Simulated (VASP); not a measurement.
# Ta11Si24 (a cell with a defect) in VASP: a series of runs

Runs on Ta11Si24 (a cell with a defect). Level: LDA. Tasks: single point.

Everything below comes from runs of VASP 6.6.1. Logs are shortened: lines on timing, memory, paths and dates and some standing lists are left out, and cuts for length are marked.

### Step 1. The cell of the first run

The cell holds a defect, 35 atoms: a = 8.120 Å, b = 8.120 Å, c = 9.560 Å, α = 72.88°, β = 72.88°, γ = 61.30°.

### Step 2. Single point, LDA

The input, INCAR:

```
PREC = Accurate
ENCUT = 520
EDIFF = 1E-6
ISMEAR = 0
SIGMA = 0.02
LREAL = Auto
LASPH = T
NELM = 80
ALGO = Normal
ISIF = 2
LWAVE = F
LCHARG = F
GGA = CA
NELECT = 218.0
NBANDS = 132
```

The input, KPOINTS:

```
regular mesh
0
Gamma
  2 2 1
```

The input, POSCAR:

```
Ta11Si24
1.0
   -2.3900000000      4.1396010000      6.5640000000
    4.7800000000      0.0000000000      6.5640000000
    4.7800000000      8.2792030000      0.0000000000
Ta Si
11 24
Direct
    0.0008106641      0.4988480127      0.0001157147
    0.4134962766      0.4140935778      0.0415494468
    0.0006817857      0.5014183598      0.4999066301
    0.4169316871      0.4188796389      0.5388754518
    0.3309617651      0.8316410232      0.5842081947
    0.5001308699      0.0039373891      0.2488864621
    0.9123750589      0.9173383073      0.2925917736
    0.8297022649      0.3353330326      0.3355898360
    0.5059299300      0.0000456073      0.7494672227
    0.9207762048      0.9134975385      0.7939726759
    0.8383249054      0.3317074402      0.8299368033
    0.3379908263      0.1478975681      1.0056076774
    0.0942547923      0.7525611261      0.0455044231
    0.1683722763     -0.0006053917      0.3310520035
    0.1688874660      0.3317633198      0.2572444371
    0.7579691216      0.0754427156      0.0393347332
   -0.0021378883      0.1644941839      0.0801792495
    0.3292944711      0.1697509173      0.4942677532
    0.0748008737      0.7587712453      0.5406687531
    0.1716652194      0.0006401771      0.8404046290
    0.1709728638      0.3318095943      0.7529702424
    0.7602488214      0.0768316709      0.5412847844
    0.0050637431      0.1640946801      0.5793555854
    0.8324097372      0.6693183279      0.2420659026
    0.5765685309      0.2580935843      0.2905949644
    0.6637643038      0.5045103455      0.5864486696
    0.6665134796      0.8302840442      0.5055592050
    0.2501073963      0.5970639187      0.2791198101
    0.5011570245      0.6701362548      0.3222125692
    0.8321035256      0.6695355803      0.7460195871
    0.5762166903      0.2600543380      0.7924358385
    0.6622134882      0.5006803538      0.0877674550
    0.6525021202      0.8348951805      0.0019515064
    0.2595105940      0.5734171206      0.7923449959
    0.4990070103      0.6676138170      0.8324898132
```

Potentials or basis: VASP PAW LDA potentials, release 64 (Ta_pv, Si).

The run is started by

```console
$ cat potpaw_LDA.64/Ta_pv/POTCAR potpaw_LDA.64/Si/POTCAR > POTCAR
$ mpirun -np 1 vasp_std > vasp.out
```

OUTCAR:

```text
PREC = Accurate
   ENCUT = 520
   EDIFF = 1E-6
   ISMEAR = 0
   LREAL = Auto
   LASPH = T
   NELM = 80
   ISIF = 2
   GGA = CA
   NELECT = 218.0

 ion  position               nearest neighbor table
   1  0.001  0.499  0.000-  34 2.60  17 2.60  32 2.62  13 2.69  24 2.71  21 2.74  30 2.80  15 2.82
                            33 2.83  12 2.85   2 3.20  10 3.22  11 3.24   8 3.26
   2  0.413  0.414  0.042-  15 2.59  32 2.62  35 2.62  12 2.65  31 2.70  34 2.70  13 2.73  28 2.73
                            25 2.74  16 2.83   6 3.19   1 3.20  11 3.30
   3  0.001  0.501  0.500-  19 2.59  23 2.60  26 2.60  28 2.68  15 2.71  30 2.73  18 2.73  27 2.75
                            21 2.80  24 2.83  11 3.21   7 3.23   4 3.23   8 3.25
   4  0.417  0.419  0.539-  26 2.60  21 2.60  18 2.62  29 2.63  25 2.72  34 2.74  31 2.76  19 2.82
                            22 2.84  28 2.84   8 3.20   5 3.22   3 3.23   9 3.26
   5  0.331  0.832  0.584-  19 2.59  34 2.59  27 2.60  18 2.62  23 2.73  26 2.73  35 2.75  14 2.77
                            20 2.82  29 2.84  10 3.21   4 3.22   6 3.28   9 3.29
   6  0.500  0.004  0.249-  25 2.58  29 2.59  14 2.59  16 2.60  12 2.69  18 2.72  15 2.73  33 2.75
                            24 2.76  27 2.81   2 3.19   7 3.20   5 3.28
   7  0.912  0.917  0.293-  24 2.59  17 2.60  27 2.60  14 2.61  22 2.72  19 2.73  28 2.73  13 2.73
                            16 2.74  25 2.80   6 3.20   3 3.23   8 3.26
   8  0.830  0.335  0.336-  22 2.58  25 2.59  24 2.60  15 2.62  32 2.75  23 2.75  29 2.75  26 2.78
                            14 2.79  17 2.82   4 3.20   3 3.25   7 3.26   1 3.26
   9  0.506  0.000  0.749-  22 2.59  20 2.59  31 2.60  35 2.60  33 2.70  30 2.72  27 2.72  12 2.74
[... 39 lines left out ...]
  29  0.501  0.670  0.322-  28 2.55  24 2.57   6 2.59   4 2.63  32 2.64  14 2.74   8 2.75   5 2.84
                            26 2.86  33 3.10
  30  0.832  0.670  0.746-  19 2.55  35 2.59  10 2.60  11 2.60  27 2.68   9 2.72   3 2.73  21 2.80
                             1 2.80  33 2.81
  31  0.576  0.260  0.792-  26 2.56   9 2.60  11 2.60  34 2.61  12 2.65   2 2.70   4 2.76  16 2.80
                            22 2.84  10 2.86
  32  0.662  0.501  0.088-  25 2.53  33 2.56   2 2.62   1 2.62  29 2.64   8 2.75  17 2.78  35 2.79
                            11 2.83  28 3.14
  33  0.653  0.835  0.002-  32 2.56  12 2.60  16 2.62  10 2.67   9 2.70  24 2.74   6 2.75  30 2.81
                             1 2.83  29 3.10
  34  0.260  0.573  0.792-  21 2.54  35 2.56   5 2.59   1 2.60  31 2.61   2 2.70   4 2.74  10 2.81
                            13 2.84  19 2.85
  35  0.499  0.668  0.832-  34 2.56  30 2.59   9 2.60   2 2.62  26 2.71  20 2.74   5 2.75  32 2.79
                            11 2.80

  LATTYP: Found a base centered monoclinic cell.
 ALAT       =    13.9711409856
 B/A-ratio  =     0.5925931643
 C/A-ratio  =     0.6842676723
 COS(beta)  =    -0.3421338051

  Lattice vectors:

 A1 = (   2.3900000000,  -4.1396010000,  -6.5640000000)
 A2 = (  -4.7800000000,   0.0000000000,  -6.5640000000)
 A3 = (   4.7800000000,   8.2792030000,   0.0000000000)

Analysis of symmetry for initial positions (statically):
=====================================================================
 Subroutine PRICEL returns:
 Original cell was already a primitive cell.

 Routine SETGRP: Setting up the symmetry group for a
 base centered monoclinic supercell.

 Subroutine GETGRP returns: Found  1 space group operations
 (whereof  1 operations were pure point group operations)
 out of a pool of  4 trial point group operations.

The static configuration has the point symmetry C_1 .

Analysis of symmetry for dynamics (positions and initial velocities):
=====================================================================
 Subroutine PRICEL returns:
 Original cell was already a primitive cell.

 Routine SETGRP: Setting up the symmetry group for a
 base centered monoclinic supercell.

 Subroutine GETGRP returns: Found  1 space group operations
 (whereof  1 operations were pure point group operations)
 out of a pool of  4 trial point group operations.

The dynamic configuration has the point symmetry C_1 .

 Subroutine INISYM returns: Found  1 space group operations
 (whereof  1 operations are pure point group operations),
 and found     1 'primitive' translations

----------------------------------------------------------------------------------------

[... 116 lines left out ...]
|                                                                             |
|     Your reciprocal lattice and k-lattice belong to different lattice       |
|     classes:                                                                |
|                                                                             |
|        The reciprocal lattice is base-centered monoclinic,                  |
|        whereas your k-lattice is face-centered orthorhombic.                |
|                                                                             |
|     Results are often still useful ...                                      |
|                                                                             |
 -----------------------------------------------------------------------------

 Subroutine IBZKPT returns following result:
 ===========================================

 Found      4 irreducible k-points:

 Following reciprocal coordinates:
            Coordinates               Weight
  0.000000  0.000000  0.000000      1.000000
  0.500000  0.000000  0.000000      1.000000
  0.000000  0.500000 -0.000000      1.000000
  0.500000  0.500000  0.000000      1.000000
   k-points           NKPTS =      4   k-points in BZ     NKDIM =      4   number of bands    NBANDS=    132
   number of dos      NEDOS =    301   number of ions     NIONS =     35
   total plane-waves  NPLWV = 259200
   dimension x,y,z NGX =    60 NGY =   60 NGZ =   72
   dimension x,y,z NGXF=   120 NGYF=  120 NGZF=  144
   ions per type =              11  24
   NGX,Y,Z   is equivalent  to a cutoff of  12.28, 12.28, 12.52 a.u.
   NGXF,Y,Z  is equivalent  to a cutoff of  24.57, 24.57, 25.04 a.u.
 SYSTEM =  unknown system
   PREC   = accura    normal or accurate (medium, high low for compatibility)
   ISTART =      0    job   : 0-new  1-cont  2-samecut
   ICHARG =      2    charge: 1-file 2-atom 10-const
   ISPIN  =      1    spin polarized calculation?
   LNONCOLLINEAR =      F non collinear calculations
   LSORBIT =      F    spin-orbit coupling
   LASPH  =      T    aspherical Exc in radial PAW
   ENCUT  =  520.0 eV  38.22 Ry    6.18 a.u.  15.10 15.10 17.78*2*pi/ulx,y,z
   NELM   =     80;   NELMIN=  2; NELMDL= -5     # of ELM steps
   EDIFF  = 0.1E-05   stopping-criterion for ELM
   LREAL  =      T    real-space projection
   EDIFFG = 0.1E-04   stopping-criterion for IOM
   NSW    =      0    number of steps for IOM
   IBRION =     -1    ionic relax: 0-MD 1-quasi-New 2-CG
   NFREE  =      0    steps in history (QN), initial steepest desc. (CG)
   ISIF   =      2    stress and relaxation
   ISYM   =      2    0-nonsym 1-usesym 2-fastsym
   POTIM  = 0.5000    time-step for ionic-motion
   TEBEG  =    0.0;   TEEND  =   0.0 temperature during run
   PSTRESS=    0.0 pullay stress
   NELECT =     218.0000    total number of electrons
   NUPDOWN=      -1.0000    fix difference up-down
   EMIN   =  10.00;   EMAX   =-10.00  energy-range for DOS
   EFERMI =   0.00;   METHOD = LEGACY
   ISMEAR =     0;   SIGMA  =   0.02  broadening in eV -4-tet -1-fermi 0-gaus
   EFERMI_NEDOS =   21; number of points for ismear=-14 and -15
   IALGO  =     38    algorithm
   IMIX   =      4    mixing-type and parameters
     AMIX     =   0.40;   BMIX     =  1.00
     AMIX_MAG =   1.60;   BMIX_MAG =  1.00
  volume/ion in A,a.u.               =      14.84       100.17
  Fermi-wavevector in a.u.,A,eV,Ry     =   1.225619  2.316083 20.437868  1.502141
  Thomas-Fermi vector in A             =   2.360650
   LORBIT       =      0    0 simple, 1 ext, 2 COOP (PROOUT), +10 PAW based schemes
   GGA     = CA    functional components
   LHFCALC =     F    Hartree Fock is set to
   AEXX    =    0.0000 exact exchange contribution
   IVDW    =     0    specifies the selected vdW correction
   LEPSILON=     F    determine dielectric tensor
   LRPA    =     F    only Hartree local field effects (RPA)
 non-spin polarized calculation
 Gauss-broadening in eV      SIGMA  =   0.02
  energy-cutoff  :      520.00
  volume of cell :      519.54
 maximum number of plane-waves:     14043
   NGX = 31   NGY = 31   NGZ = 35

 number of electron     217.9999999 magnetization

 Free energy of the ion-electron system (eV)
  ---------------------------------------------------
  ext. energy  EPLUGINS =         0.00000000
  ---------------------------------------------------
  free energy    TOTEN  =      -292.09160914 eV

  energy without entropy =     -292.09122439  energy(sigma->0) =     -292.09141676

 E-fermi :   9.0182     XC(G=0): -12.0100

 val. band max:        8.9849788771   @ k =   0.0000   0.5000  -0.0000
 cond. band min:       9.0516967340   @ k =   0.5000   0.0000   0.0000
 fundamental gap:      0.0667178569
 Fermi energy:         9.0181628791

 k-point     1 :       0.0000    0.0000    0.0000
  band No.  band energies     occupation
      1     -25.3071      2.00000
      2     -25.2806      2.00000
      3     -25.2740      2.00000
      4     -25.2696      2.00000
      5     -25.2482      2.00000
      6     -25.2209      2.00000
[... 485 lines left out ...]
    120      11.0385      0.00000
    121      11.0606      0.00000
 [bands above 121 left out]

------------------------ aborting loop because EDIFF is reached ----------------------------------------

  FORCE on cell =-STRESS in cart. coord.  units (eV):
  Direction    XX          YY          ZZ          XY          YZ          ZX
  --------------------------------------------------------------------------------------
  -------------------------------------------------------------------------------------
  Total       -7.8446795    -16.6628329      0.6425126     -1.5471649      0.5258623      0.6940551
  in kB      -24.1919461    -51.3859558      1.9814232     -4.7712502      1.6216892      2.1403735
  external PRESSURE =     -24.5321596 kB  Pullay stress =       0.0000000 kB

 VOLUME and BASIS-vectors are now :
 -----------------------------------------------------------------------------
  energy-cutoff  :      520.00
  volume of cell :      519.54
      direct lattice vectors                 reciprocal lattice vectors
    -2.390000000  4.139601000  6.564000000    -0.104602514  0.060392288  0.076173068
     4.780000000  0.000000000  6.564000000     0.104602514 -0.060392288  0.076173063
     4.780000000  8.279203000  0.000000000     0.052301250  0.090588433 -0.038086529

 POSITION                                       TOTAL-FORCE (eV/Angst)
 -----------------------------------------------------------------------------------
      2.38311      0.00431      3.27976        -0.006274     -0.002801      0.002256
      1.18972      2.05571      5.43230         0.002258     -0.003100     -0.008094
      4.78470      4.14165      3.29579        -0.001684      0.001156     -0.001080
      3.58160      6.18739      5.48627         0.004433     -0.002835     -0.002041
      5.97676      6.20683      7.63132         0.000935      0.007961      0.001138
      0.01319      4.13092      3.30870        -0.009059      0.007603      0.002285
[... 27 lines left out ...]
      5.90811      7.63426      5.46734        -0.001211      0.008184      0.000913
      5.97787      8.95804      7.65770        -0.009365      0.003654     -0.002066
 -----------------------------------------------------------------------------------
    total drift:                               -0.005570      0.001263     -0.011749

  FREE ENERGIE OF THE ION-ELECTRON SYSTEM (eV)
  ---------------------------------------------------
  free  energy   TOTEN  =      -292.0916091403 eV

  energy  without entropy=     -292.0912243857  energy(sigma->0) =     -292.09141676
```

Wall time 15 min (1 thread of Intel Xeon 8259CL, shared host); peak memory 0.5 GiB.

Results:

```
Free energy   : -292.0916 eV
Largest force : 0.031 eV/Å
```

Forces on the atoms (eV/Å):
```
Ta  -0.006 -0.003  0.002
Ta   0.002 -0.003 -0.008
Ta  -0.002  0.001 -0.001
Ta   0.004 -0.003 -0.002
Ta   0.001  0.008  0.001
Ta  -0.009  0.008  0.002
Ta  -0.006 -0.003  0.012
Ta  -0.002  0.000  0.000
Ta   0.012  0.004 -0.009
Ta  -0.005  0.005  0.007
Ta   0.005 -0.006 -0.003
Si  -0.002 -0.006 -0.007
Si   0.001  0.002  0.009
Si   0.009  0.002  0.003
Si  -0.004  0.008  0.003
Si  -0.004  0.004 -0.001
Si  -0.001  0.001  0.005
Si   0.008 -0.003  0.004
Si  -0.001 -0.003  0.001
Si   0.001  0.002  0.004
Si  -0.008  0.012  0.001
Si  -0.006  0.007  0.000
Si  -0.006 -0.007  0.005
Si   0.000 -0.005 -0.006
Si   0.000 -0.002 -0.003
Si   0.007  0.000 -0.002
Si  -0.002  0.001 -0.001
Si  -0.004 -0.003  0.015
Si  -0.018 -0.024 -0.006
Si   0.008 -0.001 -0.003
Si   0.003 -0.004 -0.001
Si   0.028  0.000 -0.003
Si   0.006  0.002 -0.016
Si  -0.001  0.008  0.001
Si  -0.009  0.004 -0.002
```

Levels at points of the mesh, in eV from the Fermi level:
```csv
k point,band 105,band 106,band 107,band 108,band 109,band 110,band 111,band 112,band 113,band 114
"(0.00, 0.00, 0.00)",-1.20,-0.91,-0.52,-0.30,-0.17,-0.06,0.29,0.43,0.78,0.92
"(0.50, 0.00, 0.00)",-0.73,-0.66,-0.52,-0.43,-0.05,0.03,0.12,0.31,0.73,0.76
"(0.00, 0.50, 0.00)",-0.80,-0.70,-0.56,-0.37,-0.03,0.04,0.20,0.30,0.57,0.82
"(0.50, 0.50, 0.00)",-0.61,-0.30,-0.22,-0.11,0.11,0.32,0.46,0.88,0.90,1.02
```

Caveat: the k points lie up to 0.70 Å⁻¹ apart; the cell carries a net charge on a neutralising background, which shifts energy and pressure; the cell is charged against a uniform background, so pressure and absolute levels hang on convention; spin-orbit coupling is left out, which moves the levels of the heavy elements.

### Step 3. Single point, LDA

The input, INCAR:

```
SYSTEM = Ta11Si24
PREC = Accurate ; ENCUT = 520
EDIFF = 1E-7 ; ISMEAR = 0
SIGMA = 0.02 ; LREAL = Auto
LASPH = .TRUE. ; NELM = 100
ALGO = Normal ; ISIF = 2
LWAVE = .FALSE. ; LCHARG = .TRUE.
LELF = .TRUE. ; LVHAR = .TRUE.
NBANDS = 132 ; NELECT = 218.0
```

The input, KPOINTS:

```
Automatic mesh
0
G
  2 2 1
  0 0 0
```

The input, POSCAR:

```
Ta11Si24
1.0
   -2.3900000000      4.1396010000      6.5640000000
    4.7800000000      0.0000000000      6.5640000000
    4.7800000000      8.2792030000      0.0000000000
Ta Si
11 24
Direct
   -0.0017835067      0.5041960765     -0.0027756626
    0.4161771088      0.4211033331      0.0405100342
    0.0018617037      0.4952707815      0.5030038853
    0.4203219232      0.4127542274      0.5388739435
    0.3337246831      0.8278218828      0.5834862155
    0.3297020126     -0.1666911154      0.0838961164
    0.9200873587      0.9200242557      0.2914425445
    0.8348898780      0.3328419221      0.3326855151
    0.5018703659      0.0027230654      0.7486476096
    0.9146424667      0.9168854888      0.7938427719
    0.8320180570      0.3330453783      0.8331609849
    0.3342620552      0.1650857581      1.0016101001
    0.0755006429      0.7572064550      0.0423785416
    0.1857576920     -0.0045781693      0.3273404454
    0.1681483252      0.3367495152      0.2521360401
    0.7364141786      0.0837330297      0.0539168475
    0.0020119562      0.1649078297      0.0757717547
    0.3325999631      0.1621274096      0.4934874972
    0.0734483138      0.7571712987      0.5406363131
    0.1639004771      0.0043339084      0.8383129552
    0.1692525260      0.3286777122      0.7537380925
    0.7603709245      0.0739865668      0.5404933801
    0.0016236671      0.1625942121      0.5799364385
    0.8321589411      0.6724184736      0.2447400503
    0.5814269228      0.2396927484      0.2874673246
    0.6642022177      0.5015584019      0.5869078165
    0.6662622273      0.8345414272      0.5000934844
    0.2582419995      0.5753708437      0.2936797749
    0.4986322411      0.6812557235      0.3309080286
    0.8292628626      0.6698708901      0.7463915827
    0.5748009931      0.2588699086      0.7920582989
    0.6644967884      0.5010834742      0.0906956657
    0.6635697789      0.8327473356      0.0114242463
    0.2569612974      0.5734009551      0.7916727573
    0.5031812373      0.6672187255      0.8274290354
```

Potentials or basis: VASP PAW LDA potentials, release 64 (Ta_pv, Si).

The run is started by

```console
$ cat potpaw_LDA.64/Ta_pv/POTCAR potpaw_LDA.64/Si/POTCAR > POTCAR
$ mpirun -np 1 vasp_std > vasp.out
```

Wall time 17 min (1 thread of Intel Xeon 8259CL, shared host); peak memory 0.5 GiB.

Results (log left out):

| Property | Result |
| --- | --- |
| Free energy | -292.0915 eV |
| Largest force | 0.023 eV/Å |

Forces in eV/Å, atoms in the order of the input:
```
Ta  -0.001  0.004  0.005
Ta  -0.005 -0.003 -0.004
Ta   0.003 -0.012  0.002
Ta  -0.002  0.004 -0.006
Ta  -0.004 -0.018 -0.002
Ta  -0.009  0.010  0.010
Ta   0.005 -0.009 -0.014
Ta   0.007  0.003 -0.001
Ta  -0.009  0.004  0.008
Ta   0.008  0.009 -0.013
Ta  -0.003  0.000  0.000
Si   0.011 -0.007  0.002
Si  -0.001 -0.001  0.002
Si   0.009  0.007  0.018
Si  -0.007  0.021 -0.002
Si  -0.003  0.005 -0.009
Si  -0.015 -0.003 -0.008
Si  -0.013 -0.018  0.007
Si  -0.001  0.004  0.014
Si   0.017  0.006 -0.002
Si  -0.003  0.009  0.005
Si  -0.002 -0.008 -0.011
Si  -0.016  0.004  0.012
Si   0.009 -0.009 -0.003
Si   0.002 -0.002 -0.022
Si   0.012 -0.008  0.007
Si   0.002  0.013  0.002
Si  -0.003 -0.002  0.004
Si  -0.002 -0.006  0.014
Si   0.013 -0.012 -0.008
Si   0.008  0.011 -0.007
Si   0.011 -0.002  0.002
Si   0.001  0.004 -0.003
Si  -0.011  0.001 -0.003
Si  -0.011  0.001  0.003
```

Levels at points of the mesh, in eV from the Fermi level:
| k point | band 105 | band 106 | band 107 | band 108 | band 109 | band 110 | band 111 | band 112 | band 113 | band 114 |
| --- | --- | --- | --- | --- | --- | --- | --- | --- | --- | --- |
| (0.00, 0.00, 0.00) | -1.20 | -0.91 | -0.52 | -0.30 | -0.17 | -0.06 | 0.30 | 0.43 | 0.78 | 0.93 |
| (0.50, 0.00, 0.00) | -0.80 | -0.70 | -0.57 | -0.37 | -0.04 | 0.04 | 0.20 | 0.30 | 0.57 | 0.82 |
| (0.00, 0.50, 0.00) | -0.73 | -0.66 | -0.52 | -0.43 | -0.05 | 0.04 | 0.12 | 0.31 | 0.73 | 0.76 |
| (0.50, 0.50, 0.00) | -0.60 | -0.29 | -0.22 | -0.11 | 0.12 | 0.32 | 0.46 | 0.88 | 0.90 | 1.02 |

Caveat: the k points lie up to 0.70 Å⁻¹ apart; the cell carries a net charge on a neutralising background, which shifts energy and pressure; the cell is charged against a uniform background, so pressure and absolute levels hang on convention; spin-orbit coupling is left out, which moves the levels of the heavy elements.

(Part 1 of 2 ends here.)
